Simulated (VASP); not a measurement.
# TiAu (Pm-3m) in VASP: further runs, part 3 of 3

VASP 6.6.1. The steps go on from the part before.

## Step 5: Electric field gradients, PBEsol (16.54 Å³/atom)

This run uses another cell than the first one, of 16.54 Å³/atom.

INCAR reads:

```
ALGO = Normal
EDIFF = 1E-8
ENCUT = 520
GGA = PS
ISIF = 2
ISMEAR = -1
LASPH = True
LCHARG = False
LEFG = True
LREAL = False
LWAVE = False
NBANDS = 18
NELM = 60
PREC = Accurate
SIGMA = 0.08
```

KPOINTS reads:

```
k-points
0
Gamma
  10 10 10
```

POSCAR reads:

```
TiAu
1.0
    3.2100216360      0.0000000000      0.0000000000
    0.0000000000      3.2100216360      0.0000000000
    0.0000000000      0.0000000000      3.2100216360
Ti Au
1 1
Direct
    0.5000000000      0.5000000000      0.5000000000
    0.0000000000      0.0000000000      0.0000000000
```

Potentials or basis: VASP PAW PBE potentials, release 64 (Ti_sv, Au).

Started as:

```console
cat potpaw_PBE.64/Ti_sv/POTCAR potpaw_PBE.64/Au/POTCAR > POTCAR
mpirun -np 1 vasp_std > vasp.out
```

OUTCAR:

```text
EDIFF = 1E-8
   ENCUT = 520
   GGA = PS
   ISIF = 2
   ISMEAR = -1
   LASPH = True
   LREAL = False
   NELM = 60
   PREC = Accurate

 ion  position               nearest neighbor table
   1  0.500  0.500  0.500-   2 2.78   2 2.78   2 2.78   2 2.78   2 2.78   2 2.78   2 2.78   2 2.78

   2  0.000  0.000  0.000-   1 2.78   1 2.78   1 2.78   1 2.78   1 2.78   1 2.78   1 2.78   1 2.78

  LATTYP: Found a simple cubic cell.
 ALAT       =     3.2100216360

  Lattice vectors:

 A1 = (   3.2100216360,   0.0000000000,   0.0000000000)
 A2 = (   0.0000000000,   3.2100216360,   0.0000000000)
 A3 = (   0.0000000000,   0.0000000000,   3.2100216360)
[... 716 lines left out ...]
  free  energy   TOTEN  =       -12.9730369799 eV

  energy  without entropy=      -12.9041166737  energy(sigma->0) =      -12.93857683

 Electric field gradients (V/A^2)
---------------------------------------------------------------------
 ion       V_xx      V_yy      V_zz      V_xy      V_xz      V_yz
---------------------------------------------------------------------
   1       0.000     0.000     0.000    -0.000    -0.000    -0.000
   2       0.000    -0.000     0.000     0.000     0.000    -0.000
---------------------------------------------------------------------

 Electric field gradients after diagonalization (V/A^2)
 (convention: |V_zz| > |V_xx| > |V_yy|)
----------------------------------------------------------------------
 ion       V_xx      V_yy      V_zz     asymmetry (V_yy - V_xx)/ V_zz
----------------------------------------------------------------------
   1       0.000     0.000     0.000      -0.073
   2       0.000     0.000    -0.000       0.777
----------------------------------------------------------------------

           NMR quadrupolar parameters

 Cq : quadrupolar parameter    Cq=e*Q*V_zz/h
 eta: asymmetry parameters     (V_yy - V_xx)/ V_zz
 Q  : nuclear electric quadrupole moment in mb (millibarn)
----------------------------------------------------------------------
 ion       Cq(MHz)       eta       Q (mb)
----------------------------------------------------------------------
   1       0.000      -0.073       1.000
   2      -0.000       0.777       1.000
----------------------------------------------------------------------
```

stdout:

```text
POSCAR found type information on POSCAR TiAu
 POSCAR found :  2 types and       2 ions
 scaLAPACK will be used
 -----------------------------------------------------------------------------
|                                                                             |
|                                                                             |
|     You enforced a specific xc type in the INCAR file but a different       |
|     I HOPE YOU KNOW WHAT YOU ARE DOING!                                     |
|                                                                             |
 -----------------------------------------------------------------------------

 LDA part: xc-table for (Slater+PW92), standard interpolation
 POSCAR, INCAR and KPOINTS ok, starting setup
 FFT: planning ... GRIDC
 FFT: planning ... GRID_SOFT
 FFT: planning ... GRID
 WAVECAR not read
 entering main loop
ion   1

ion   2
```

Run time: 15 s. Hardware: 1 thread of Intel Xeon Platinum 8488C (Sapphire Rapids), shared host; peak memory 0.16 GiB.

Results:

| Item | Value |
| --- | --- |
| Free energy | -12.9730 eV |
| Pressure | 1.2 GPa |
| Band gap on the k mesh | zero (an odd number of electrons rules out a gap without spin polarisation) |
| Largest electric field gradient by atom | zero within the noise of the run |

Levels at points of the mesh, in eV from the Fermi level:
| k point | band 8 | band 9 | band 10 | band 11 | band 12 | band 13 | band 14 | band 15 | band 16 | band 17 |
| --- | --- | --- | --- | --- | --- | --- | --- | --- | --- | --- |
| (0.00, 0.00, 0.00) | -4.47 | -4.47 | -4.47 | 0.31 | 0.31 | 2.08 | 2.08 | 2.08 | 6.88 | 6.88 |
| (0.50, 0.00, 0.00) | -4.88 | -4.16 | -4.02 | -2.40 | -0.86 | 0.25 | 0.25 | 1.50 | 2.74 | 13.32 |
| (0.50, 0.50, 0.00) | -5.35 | -3.37 | -2.08 | -0.35 | -0.35 | 0.76 | 2.07 | 2.07 | 2.27 | 5.29 |
| (0.50, 0.50, 0.50) | -3.32 | -3.32 | -2.02 | -2.02 | -2.02 | 2.33 | 2.33 | 2.51 | 7.80 | 7.80 |

Caveat: the PAW data sets were made with another functional, which shifts forces and pressure a little; spin-orbit coupling is left out, which moves the levels of the heavy elements.

## Step 6: Electric field gradients, PBEsol (16.88 Å³/atom)

This run uses another cell than the first one, of 16.88 Å³/atom.

INCAR reads:

```
PREC = Accurate
ENCUT = 520
EDIFF = 1E-8
ISMEAR = -1
SIGMA = 0.08
LREAL = False
LASPH = True
NELM = 60
ALGO = Normal
ISIF = 2
LWAVE = False
LCHARG = False
GGA = PS
LEFG = True
NBANDS = 18
```

KPOINTS reads:

```
Automatic mesh
0
Gamma
  10 10 10
```

POSCAR reads:

```
TiAu
1.0
    3.2321604158      0.0000000000      0.0000000000
    0.0000000000      3.2321604158      0.0000000000
    0.0000000000      0.0000000000      3.2321604158
Ti Au
1 1
Direct
    0.5000000000      0.5000000000      0.5000000000
    0.0000000000      0.0000000000      0.0000000000
```

Potentials or basis: VASP PAW PBE potentials, release 64 (Ti_sv, Au).

Started as:

```console
cat potpaw_PBE.64/Ti_sv/POTCAR potpaw_PBE.64/Au/POTCAR > POTCAR
mpirun -np 1 vasp_std > vasp.out
```

OUTCAR:

```text
PREC = Accurate
   ENCUT = 520
   EDIFF = 1E-8
   ISMEAR = -1
   LREAL = False
   LASPH = True
   NELM = 60
   ISIF = 2
   GGA = PS

 ion  position               nearest neighbor table
   1  0.500  0.500  0.500-   2 2.80   2 2.80   2 2.80   2 2.80   2 2.80   2 2.80   2 2.80   2 2.80

   2  0.000  0.000  0.000-   1 2.80   1 2.80   1 2.80   1 2.80   1 2.80   1 2.80   1 2.80   1 2.80

  LATTYP: Found a simple cubic cell.
 ALAT       =     3.2321604158

  Lattice vectors:

[... 717 lines left out ...]
  ---------------------------------------------------
  free  energy   TOTEN  =       -12.9713666978 eV

  energy  without entropy=      -12.9008452687  energy(sigma->0) =      -12.93610598

 Electric field gradients (V/A^2)
---------------------------------------------------------------------
 ion       V_xx      V_yy      V_zz      V_xy      V_xz      V_yz
---------------------------------------------------------------------
   1      -0.000    -0.000    -0.000     0.000     0.000     0.000
   2      -0.000    -0.000     0.000     0.000     0.000    -0.000
---------------------------------------------------------------------

 Electric field gradients after diagonalization (V/A^2)
 (convention: |V_zz| > |V_xx| > |V_yy|)
----------------------------------------------------------------------
 ion       V_xx      V_yy      V_zz     asymmetry (V_yy - V_xx)/ V_zz
----------------------------------------------------------------------
   1      -0.000    -0.000    -0.000      -0.069
   2      -0.000    -0.000     0.000       0.069
----------------------------------------------------------------------

           NMR quadrupolar parameters

 Cq : quadrupolar parameter    Cq=e*Q*V_zz/h
 eta: asymmetry parameters     (V_yy - V_xx)/ V_zz
 Q  : nuclear electric quadrupole moment in mb (millibarn)
----------------------------------------------------------------------
 ion       Cq(MHz)       eta       Q (mb)
----------------------------------------------------------------------
   1      -0.000      -0.069       1.000
   2       0.000       0.069       1.000
----------------------------------------------------------------------
```

Run time: 23 s. Hardware: 1 thread of Intel Xeon Platinum 8259CL at 2.50GHz (Skylake/Cascade Lake), shared host; peak memory 0.16 GiB.

Results:

| Property | Result |
| --- | --- |
| Free energy | -12.9714 eV |
| Pressure | -2.1 GPa |
| Band gap on the k mesh | zero (an odd number of electrons rules out a gap without spin polarisation) |
| Largest electric field gradient by atom | zero within the noise of the run |

Caveat: the PAW data sets were made with another functional, which shifts forces and pressure a little; spin-orbit coupling is left out, which moves the levels of the heavy elements.

## Step 7: Summary

| cell | gap on the mesh (eV) | pressure (GPa) |
| --- | --- | --- |
| a = 3.188 Å, 2 atoms | none | 4.8 |
| a = 3.210 Å, 2 atoms | none | 1.2 |
| a = 3.232 Å, 2 atoms | none | -2.1 |

Alike in all rows: task electric field gradients; level PBEsol; potentials or basis VASP PAW PBE potentials, release 64 (Ti_sv, Au); no spin polarisation; k mesh 10 × 10 × 10; cutoff (eV) 520; smearing fermi-dirac 0.08 eV.

Caveats: spin-orbit coupling is left out, which moves the levels of the heavy elements; the PAW data sets were made with another functional, which shifts forces and pressure a little (at least some runs); the pressure is far from zero, so the cell isn’t at rest at this level (at least some runs); the potentials were made for another functional, which shifts forces and pressure (at least some runs).

Total energies depend on the potentials used, so only differences within one code and one set of settings carry meaning.
